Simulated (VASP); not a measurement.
# NaAg3 (P1) in VASP: further runs

The runs below take NaAg3 through single point, with r2SCAN.

All numbers are computed with VASP 6.6.1; they aren't measurements. Logs are shortened: lines on timing, memory, paths and dates and some standing lists are left out, and cuts for length are marked.

## Step 1: The cell of the first run

The typed cell holds 4 atoms: a = 4.209 Å, b = 4.168 Å, c = 4.259 Å, α = 88.85°, β = 89.80°, γ = 91.79°.

## Step 2: Single point, r2SCAN

The input, POSCAR:

```
NaAg3
1.0
    4.2080131756     -0.0653706843      0.0077170951
   -0.0653706843      4.1674310388      0.0422892820
    0.0077170951      0.0422892820      4.2585786178
Na Ag
1 3
Direct
    0.0149900000      0.9694200000      0.9758600000
    0.9386000000      0.4977200000      0.4671500000
    0.4743600000      0.9787900000      0.4598900000
    0.4679500000      0.4967100000      0.9483700000
```

The input, INCAR.step1:

```
SYSTEM = NaAg3
PREC = Accurate
ENCUT = 520
ISMEAR = 0
SIGMA = 0.1
LREAL = .False.
LASPH = .True.
NELM = 60
NBANDS = 28
GGA = PE
ALGO = Normal
EDIFF = 1E-4
LWAVE = .True.
LCHARG = .False.
```

The input, INCAR.step2:

```
SYSTEM = NaAg3
PREC = Accurate
ENCUT = 520
EDIFF = 1E-6
ISMEAR = 0
SIGMA = 0.1
LREAL = .False.
LASPH = .True.
NELM = 60
ALGO = Normal
ISIF = 2
LWAVE = .False.
LCHARG = .False.
METAGGA = R2SCAN
LMIXTAU = .True.
NBANDS = 28
ISTART = 1
```

The input, KPOINTS:

```
regular mesh
0
Gamma
  4 4 4
  0 0 0
```

Potentials or basis: VASP PAW PBE potentials, release 64 (Na_pv, Ag).

Launch:

```bash
cat potpaw_PBE.64/Na_pv/POTCAR potpaw_PBE.64/Ag/POTCAR > POTCAR
cp INCAR.step1 INCAR
mpirun -np 1 vasp_std > vasp.out
cp INCAR.step2 INCAR
mpirun -np 1 vasp_std > vasp.out
```

OUTCAR:

```text
SYSTEM = NaAg3
   PREC = Accurate
   ENCUT = 520
   EDIFF = 1E-6
   ISMEAR = 0
   LREAL = .False.
   LASPH = .True.
   NELM = 60
   ISIF = 2
   METAGGA = R2SCAN
   ISTART = 1

 ion  position               nearest neighbor table
   1  0.015  0.969  0.976-   4 2.79   3 2.83   2 2.85   4 2.86   3 2.92   2 2.97   4 2.99   3 3.07
                             2 3.08   2 3.09   3 3.17
   2  0.939  0.498  0.467-   3 2.84   4 2.85   1 2.85   3 2.87   1 2.97   3 2.97   4 2.97   4 3.03
                             1 3.08   1 3.09   4 3.13   3 3.17
   3  0.474  0.979  0.460-   1 2.83   2 2.84   4 2.86   2 2.87   1 2.92   2 2.97   4 2.99   4 3.03
                             4 3.04   1 3.07   1 3.17   2 3.17
   4  0.468  0.497  0.948-   1 2.79   2 2.85   3 2.86   1 2.86   2 2.97   1 2.99   3 2.99   3 3.03
                             2 3.03   3 3.04   2 3.13

  LATTYP: Found a triclinic cell.
 ALAT       =     4.1681582471
 B/A-ratio  =     1.3987401699
 C/A-ratio  =     1.7776884791
 COS(alpha) =     0.0018572763
 COS(beta)  =     0.5917662349
 COS(gamma) =     0.6924122729

  Lattice vectors:

 A1 = (   0.0653706843,  -4.1674310388,  -0.0422892820)
 A2 = (  -4.1426424913,  -4.1020603545,  -0.0500063771)
 A3 = (   4.2656667648,  -4.2750910051,  -4.2931508047)

Analysis of symmetry for initial positions (statically):
=====================================================================
 Subroutine PRICEL returns:
 Original cell was already a primitive cell.

 Routine SETGRP: Setting up the symmetry group for a
 triclinic supercell.

 Subroutine GETGRP returns: Found  1 space group operations
 (whereof  1 operations were pure point group operations)
 out of a pool of  2 trial point group operations.

The static configuration has the point symmetry C_1 .

Analysis of symmetry for dynamics (positions and initial velocities):
=====================================================================
 Subroutine PRICEL returns:
 Original cell was already a primitive cell.

 Routine SETGRP: Setting up the symmetry group for a
 triclinic supercell.

 Subroutine GETGRP returns: Found  1 space group operations
 (whereof  1 operations were pure point group operations)
 out of a pool of  2 trial point group operations.

The dynamic configuration has the point symmetry C_1 .

 Subroutine INISYM returns: Found  1 space group operations
 (whereof  1 operations are pure point group operations),
 and found     1 'primitive' translations

----------------------------------------------------------------------------------------

                                     Primitive cell

  volume of cell :      74.6550

  direct lattice vectors                    reciprocal lattice vectors
     4.208013176 -0.065370684  0.007717095     0.237700696  0.003733341 -0.000467818
    -0.065370684  4.167431039  0.042289282     0.003733341  0.240038799 -0.002390441
     0.007717095  0.042289282  4.258578618    -0.000467818 -0.002390441  0.234844719

  length of vectors
     4.208527981  4.168158247  4.258795579     0.237730473  0.240079731  0.234857351

  position of ions in fractional coordinates (direct lattice)
     0.014990000  0.969420000  0.975860000
     0.938600000  0.497720000  0.467150000
     0.474360000  0.978790000  0.459890000
     0.467950000  0.496710000  0.948370000

  ion indices of the primitive-cell ions
   primitive index   ion index
                 1           1
                 2           2
                 3           3
                 4           4

----------------------------------------------------------------------------------------

 KPOINTS: regular mesh

Automatic generation of k-mesh.
 Grid dimensions read from file:
 generate k-points for:    4    4    4

 Generating k-lattice:

  Cartesian coordinates                     Fractional coordinates (reciprocal lattice)
     0.059425174  0.000933335 -0.000116954     0.250000000 -0.000000000 -0.000000000
     0.000933335  0.060009700 -0.000597610    -0.000000000  0.250000000 -0.000000000
    -0.000116954 -0.000597610  0.058711180    -0.000000000 -0.000000000  0.250000000

  Length of vectors
     0.059432618  0.060019933  0.058714338

  Shift w.r.t. Gamma in fractional coordinates (k-lattice)
     0.000000000  0.000000000  0.000000000

 Subroutine IBZKPT returns following result:
 ===========================================

 Found     36 irreducible k-points:

 Following reciprocal coordinates:
            Coordinates               Weight
  0.000000  0.000000  0.000000      1.000000
  0.250000 -0.000000  0.000000      2.000000
  0.500000 -0.000000  0.000000      1.000000
 -0.000000  0.250000  0.000000      2.000000
  0.250000  0.250000  0.000000      2.000000
  0.500000  0.250000  0.000000      2.000000
[... 16 lines left out ...]
  0.000000 -0.250000  0.250000      2.000000
  0.250000 -0.250000  0.250000      2.000000
 [... further k-points ...]
   k-points           NKPTS =     36   k-points in BZ     NKDIM =     36   number of bands    NBANDS=     28
   number of dos      NEDOS =    301   number of ions     NIONS =      4
   total plane-waves  NPLWV =  32768
   dimension x,y,z NGX =    32 NGY =   32 NGZ =   32
   dimension x,y,z NGXF=    64 NGYF=   64 NGZF=   64
   ions per type =               1   3
   NGX,Y,Z   is equivalent  to a cutoff of  12.64, 12.76, 12.49 a.u.
   NGXF,Y,Z  is equivalent  to a cutoff of  25.28, 25.53, 24.98 a.u.
 SYSTEM =  NaAg3
   PREC   = accura    normal or accurate (medium, high low for compatibility)
   ISTART =      1    job   : 0-new  1-cont  2-samecut
   ICHARG =      0    charge: 1-file 2-atom 10-const
   ISPIN  =      1    spin polarized calculation?
   LNONCOLLINEAR =      F non collinear calculations
   LSORBIT =      F    spin-orbit coupling
   LASPH  =      T    aspherical Exc in radial PAW
   ENCUT  =  520.0 eV  38.22 Ry    6.18 a.u.   7.83  7.75  7.92*2*pi/ulx,y,z
   NELM   =     60;   NELMIN=  2; NELMDL=  0     # of ELM steps
   EDIFF  = 0.1E-05   stopping-criterion for ELM
   LREAL  =      F    real-space projection
   EDIFFG = 0.1E-04   stopping-criterion for IOM
   NSW    =      0    number of steps for IOM
   IBRION =     -1    ionic relax: 0-MD 1-quasi-New 2-CG
   NFREE  =      0    steps in history (QN), initial steepest desc. (CG)
   ISIF   =      2    stress and relaxation
   ISYM   =      2    0-nonsym 1-usesym 2-fastsym
   POTIM  = 0.5000    time-step for ionic-motion
   TEBEG  =    0.0;   TEEND  =   0.0 temperature during run
   PSTRESS=    0.0 pullay stress
   NELECT =      40.0000    total number of electrons
   NUPDOWN=      -1.0000    fix difference up-down
   EMIN   =  10.00;   EMAX   =-10.00  energy-range for DOS
   EFERMI =   0.00;   METHOD = LEGACY
   ISMEAR =     0;   SIGMA  =   0.10  broadening in eV -4-tet -1-fermi 0-gaus
   EFERMI_NEDOS =   21; number of points for ismear=-14 and -15
   IALGO  =     38    algorithm
   IMIX   =      4    mixing-type and parameters
     AMIX     =   0.40;   BMIX     =  1.00
     AMIX_MAG =   1.60;   BMIX_MAG =  1.00
  volume/ion in A,a.u.               =      18.66       125.95
  Fermi-wavevector in a.u.,A,eV,Ry     =   1.329664  2.512700 24.055182  1.768006
  Thomas-Fermi vector in A             =   2.458809
   LORBIT       =      0    0 simple, 1 ext, 2 COOP (PROOUT), +10 PAW based schemes
   METAGGA = R2SCAN    functional components
   LHFCALC =     F    Hartree Fock is set to
   AEXX    =    0.0000 exact exchange contribution
   IVDW    =     0    specifies the selected vdW correction
   LEPSILON=     F    determine dielectric tensor
   LRPA    =     F    only Hartree local field effects (RPA)
 non-spin polarized calculation
 Gauss-broadening in eV      SIGMA  =   0.10
  energy-cutoff  :      520.00
  volume of cell :       74.65
 maximum number of plane-waves:      2024
   NGX = 15   NGY = 15   NGZ = 15

 number of electron      40.0000020 magnetization

 Free energy of the ion-electron system (eV)
  ---------------------------------------------------
  ext. energy  EPLUGINS =         0.00000000
  ---------------------------------------------------
  free energy    TOTEN  =       -67.26223201 eV

  energy without entropy =      -67.24870674  energy(sigma->0) =      -67.25546938

 E-fermi :   6.1980     XC(G=0): -11.5615

 val. band max:        6.1966472442   @ k =  -0.0000   0.2500   0.2500
 cond. band min:       6.2422224363   @ k =   0.2500   0.5000   0.5000
 fundamental gap:      0.0455751921
 Fermi energy:         6.1980271276

 k-point     1 :       0.0000    0.0000    0.0000
  band No.  band energies     occupation
      1     -18.8235      2.00000
      2     -18.8187      2.00000
      3     -18.8134      2.00000
      4      -0.8378      2.00000
      5      -0.0980      2.00000
      6       0.1031      2.00000
[... 20 lines left out ...]
     27      16.6798      0.00000
     28      16.9362      0.00000

 k-point     2 :       0.2500   -0.0000    0.0000
  band No.  band energies     occupation
      1     -18.8259      2.00000
      2     -18.8209      2.00000
      3     -18.8139      2.00000
      4      -0.3344      2.00000
      5       0.1678      2.00000
      6       0.2137      2.00000
[... 20 lines left out ...]
     27      15.0942      0.00000
     28      16.0081      0.00000

 k-point     3 :       0.5000   -0.0000    0.0000
  band No.  band energies     occupation
      1     -18.8298      2.00000
      2     -18.8219      2.00000
      3     -18.8142      2.00000
      4       0.1939      2.00000
      5       0.3204      2.00000
      6       0.3425      2.00000
[... 20 lines left out ...]
     27      14.4809      0.00000
     28      14.6825      0.00000

 k-point     4 :      -0.0000    0.2500    0.0000
  band No.  band energies     occupation
      1     -18.8270      2.00000
      2     -18.8192      2.00000
      3     -18.8147      2.00000
      4      -0.3175      2.00000
      5       0.1944      2.00000
      6       0.2340      2.00000
[... 20 lines left out ...]
     27      15.1727      0.00000
     28      16.3156      0.00000

 k-point     5 :       0.2500    0.2500    0.0000
  band No.  band energies     occupation
      1     -18.8282      2.00000
      2     -18.8219      2.00000
      3     -18.8150      2.00000
      4       0.0401      2.00000
      5       0.3495      2.00000
      6       0.4916      2.00000
[... 20 lines left out ...]
     27      15.8347      0.00000
     28      16.0920      0.00000

 k-point     6 :       0.5000    0.2500    0.0000
  band No.  band energies     occupation
      1     -18.8294      2.00000
      2     -18.8241      2.00000
      3     -18.8152      2.00000
      4       0.4401      2.00000
      5       0.5174      2.00000
      6       0.6557      2.00000
[... 463 lines left out ...]
      5       0.3119      2.00000
      6       0.3307      2.00000
[... 20 lines left out ...]
     27      18.9237      0.00000
     28      19.1533      0.00000

 k-point    22 :      -0.2500    0.5000    0.2500
  band No.  band energies     occupation
      1     -18.8301      2.00000
      2     -18.8222      2.00000
      3     -18.8179      2.00000
      4       0.2361      2.00000
      5       0.4659      2.00000
      6       0.5993      2.00000
[... 20 lines left out ...]
     27      17.3482      0.00000
     28      18.0020      0.00000

 k-point    23 :       0.0000   -0.2500    0.2500
  band No.  band energies     occupation
      1     -18.8277      2.00000
      2     -18.8202      2.00000
      3     -18.8167      2.00000
      4       0.0350      2.00000
      5       0.3557      2.00000
      6       0.4844      2.00000
[... 20 lines left out ...]
     27      15.9554      0.00000
     28      16.1396      0.00000

 k-point    24 :       0.2500   -0.2500    0.2500
  band No.  band energies     occupation
      1     -18.8271      2.00000
      2     -18.8232      2.00000
      3     -18.8167      2.00000
      4      -0.0107      2.00000
      5       0.4498      2.00000
      6       0.5383      2.00000
[... 20 lines left out ...]
     27      16.2235      0.00000
     28      16.6764      0.00000

 [... further k-points ...]

------------------------ aborting loop because EDIFF is reached ----------------------------------------

  FORCE on cell =-STRESS in cart. coord.  units (eV):
  Direction    XX          YY          ZZ          XY          YZ          ZX
  --------------------------------------------------------------------------------------
  -------------------------------------------------------------------------------------
  Total       -0.1792934     -0.3550686      0.5690468      0.0531455     -0.2658062     -0.1224880
  in kB       -3.8478318     -7.6201583     12.2123626      1.1405594     -5.7044909     -2.6287245
  external PRESSURE =       0.2481242 kB  Pullay stress =       0.0000000 kB

 VOLUME and BASIS-vectors are now :
 -----------------------------------------------------------------------------
  energy-cutoff  :      520.00
  volume of cell :       74.65
      direct lattice vectors                 reciprocal lattice vectors
     4.208013176 -0.065370684  0.007717095     0.237700696  0.003733341 -0.000467818
    -0.065370684  4.167431039  0.042289282     0.003733341  0.240038799 -0.002390441
     0.007717095  0.042289282  4.258578618    -0.000467818 -0.002390441  0.234844719

 POSITION                                       TOTAL-FORCE (eV/Angst)
 -----------------------------------------------------------------------------------
      0.00724      4.08028      4.19689        -0.536175      0.355667     -0.160583
      3.92071      2.03261      2.01769         0.297751     -0.277473     -0.047948
      1.93568      4.06748      2.00353         0.051305      0.186503      0.016215
      1.94399      2.07952      4.06332         0.187118     -0.264696      0.192316
 -----------------------------------------------------------------------------------
    total drift:                                0.027989     -0.022845      0.012206

  FREE ENERGIE OF THE ION-ELECTRON SYSTEM (eV)
  ---------------------------------------------------
  free  energy   TOTEN  =       -67.2622320145 eV

  energy  without entropy=      -67.2487067405  energy(sigma->0) =      -67.25546938
```

It took 63 s on 1 thread of Intel Xeon 6975P-C (Granite Rapids), shared host; peak memory 0.22 GiB.

Results:

| Property | Result |
| --- | --- |
| Free energy | -67.2622 eV |
| Pressure | 0.0 GPa |
| Largest force | 0.663 eV/Å |
| Band gap on the k mesh | zero (bands 20 and 21 overlap by 2.60 eV) |

Forces on the atoms (eV/Å):
```
Na  -0.536  0.356 -0.161
Ag   0.298 -0.277 -0.048
Ag   0.051  0.187  0.016
Ag   0.187 -0.265  0.192
```

Caveat: the k points lie up to 0.38 Å⁻¹ apart, too coarse for converged energies and pressures of a metal; the PAW data sets were made with another functional, which shifts forces and pressure a little.

## Step 3: Single point, r2SCAN

This run uses another cell than the first one, of 18.76 Å³/atom.

The input, POSCAR:

```
NaAg3
1.0
    4.2150500000     -0.0654800000      0.0077300000
   -0.0654800000      4.1744000000      0.0423600000
    0.0077300000      0.0423600000      4.2657000000
Na Ag
1 3
Direct
    0.0149900000      0.9694200000      0.9758600000
    0.9386000000      0.4977200000      0.4671500000
    0.4743600000      0.9787900000      0.4598900000
    0.4679500000      0.4967100000      0.9483700000
```

The input, INCAR.step1:

```
SYSTEM = NaAg3
PREC = Accurate
ENCUT = 520
ISMEAR = 0
SIGMA = 0.1
LREAL = .FALSE.
LASPH = .TRUE.
NELM = 60
NBANDS = 28
GGA = PE
ALGO = Normal
EDIFF = 1E-4
LWAVE = .TRUE.
LCHARG = .FALSE.
```

The input, INCAR.step2:

```
SYSTEM = NaAg3
PREC = Accurate
ENCUT = 520
EDIFF = 1E-6
ISMEAR = 0
SIGMA = 0.1
LREAL = .FALSE.
LASPH = .TRUE.
NELM = 60
ALGO = Normal
ISIF = 2
LWAVE = .FALSE.
LCHARG = .TRUE.
METAGGA = R2SCAN
LMIXTAU = .TRUE.
LELF = .TRUE.
LVHAR = .TRUE.
NBANDS = 28
ISTART = 1
```

The input, KPOINTS:

```
Automatic mesh
0
G
  4 4 4
  0 0 0
```

Potentials or basis: VASP PAW PBE potentials, release 64 (Na_pv, Ag).

Launch:

```bash
cat potpaw_PBE.64/Na_pv/POTCAR potpaw_PBE.64/Ag/POTCAR > POTCAR
cp INCAR.step1 INCAR
mpirun -np 1 vasp_std > vasp.out
cp INCAR.step2 INCAR
mpirun -np 1 vasp_std > vasp.out
```

OUTCAR:

```text
SYSTEM = NaAg3
   PREC = Accurate
   ENCUT = 520
   EDIFF = 1E-6
   ISMEAR = 0
   LREAL = .FALSE.
   LASPH = .TRUE.
   NELM = 60
   ISIF = 2
   METAGGA = R2SCAN
   ISTART = 1

 ion  position               nearest neighbor table
   1  0.015  0.969  0.976-   4 2.79   3 2.84   2 2.86   4 2.87   3 2.93   2 2.97   4 2.99   3 3.07
                             2 3.09   2 3.10   3 3.17
   2  0.939  0.498  0.467-   3 2.85   4 2.85   1 2.86   3 2.87   1 2.97   3 2.97   4 2.98   4 3.04
                             1 3.09   1 3.10   4 3.14   3 3.18
[... 954 lines left out ...]
  --------------------------------------------------------------------------------------
  -------------------------------------------------------------------------------------
  Total       -0.3094667     -0.4949265      0.4326041      0.0459440     -0.2560906     -0.1195617
  in kB       -6.6082849    -10.5685528      9.2377332      0.9810779     -5.4685020     -2.5530951
  external PRESSURE =      -2.6463682 kB  Pullay stress =       0.0000000 kB

 VOLUME and BASIS-vectors are now :
 -----------------------------------------------------------------------------
  energy-cutoff  :      520.00
  volume of cell :       75.03
      direct lattice vectors                 reciprocal lattice vectors
     4.215050000 -0.065480000  0.007730000     0.237303866  0.003727108 -0.000467037
    -0.065480000  4.174400000  0.042360000     0.003727108  0.239638066 -0.002386450
     0.007730000  0.042360000  4.265700000    -0.000467037 -0.002386450  0.234452657

 POSITION                                       TOTAL-FORCE (eV/Angst)
 -----------------------------------------------------------------------------------
      0.00725      4.08710      4.20391        -0.532821      0.348509     -0.157598
      3.92727      2.03601      2.02106         0.287425     -0.270381     -0.045166
      1.93891      4.07428      2.00688         0.055862      0.179686      0.017455
      1.94724      2.08300      4.07012         0.189534     -0.257813      0.185309
 -----------------------------------------------------------------------------------
    total drift:                                0.023717     -0.025709      0.013777

  FREE ENERGIE OF THE ION-ELECTRON SYSTEM (eV)
  ---------------------------------------------------
  free  energy   TOTEN  =       -67.2619890928 eV

  energy  without entropy=      -67.2485072786  energy(sigma->0) =      -67.25524819
```

OUTCAR.step1:

```text
SYSTEM = NaAg3
   PREC = Accurate
   ENCUT = 520
   ISMEAR = 0
   LREAL = .FALSE.
   LASPH = .TRUE.
[... 981 lines left out ...]
      3.92727      2.03601      2.02106         0.344549     -0.301613     -0.053157
      1.93891      4.07428      2.00688         0.046271      0.202761      0.016046
      1.94724      2.08300      4.07012         0.188838     -0.287024      0.214188
 -----------------------------------------------------------------------------------
    total drift:                               -0.000491     -0.000972      0.000439

  FREE ENERGIE OF THE ION-ELECTRON SYSTEM (eV)
  ---------------------------------------------------
  free  energy   TOTEN  =        -9.1648107611 eV

  energy  without entropy=       -9.1503524848  energy(sigma->0) =       -9.15758162
```

Run time: 65 s. Hardware: 1 thread of Intel Xeon 6975P-C (Granite Rapids), shared host; peak memory 0.22 GiB.

Results:

```yaml
Free_energy: -67.2620 eV
Pressure: -0.3 GPa
Largest_force: 0.656 eV/Å
Band_gap_on_the_k_mesh: zero (bands 20 and 21 overlap by 2.60 eV)
```

Forces on the atoms (eV/Å):
```
Na  -0.533  0.349 -0.158
Ag   0.287 -0.270 -0.045
Ag   0.056  0.180  0.017
Ag   0.190 -0.258  0.185
```

Stress tensor (GPa, compression positive):
```
-0.66  0.10 -0.26
 0.10 -1.06 -0.55
-0.26 -0.55  0.92
```

Caveat: the k points lie up to 0.38 Å⁻¹ apart, too coarse for converged energies and pressures of a metal; the PAW data sets were made with another functional, which shifts forces and pressure a little.

(Continued in part 2 of 2.)
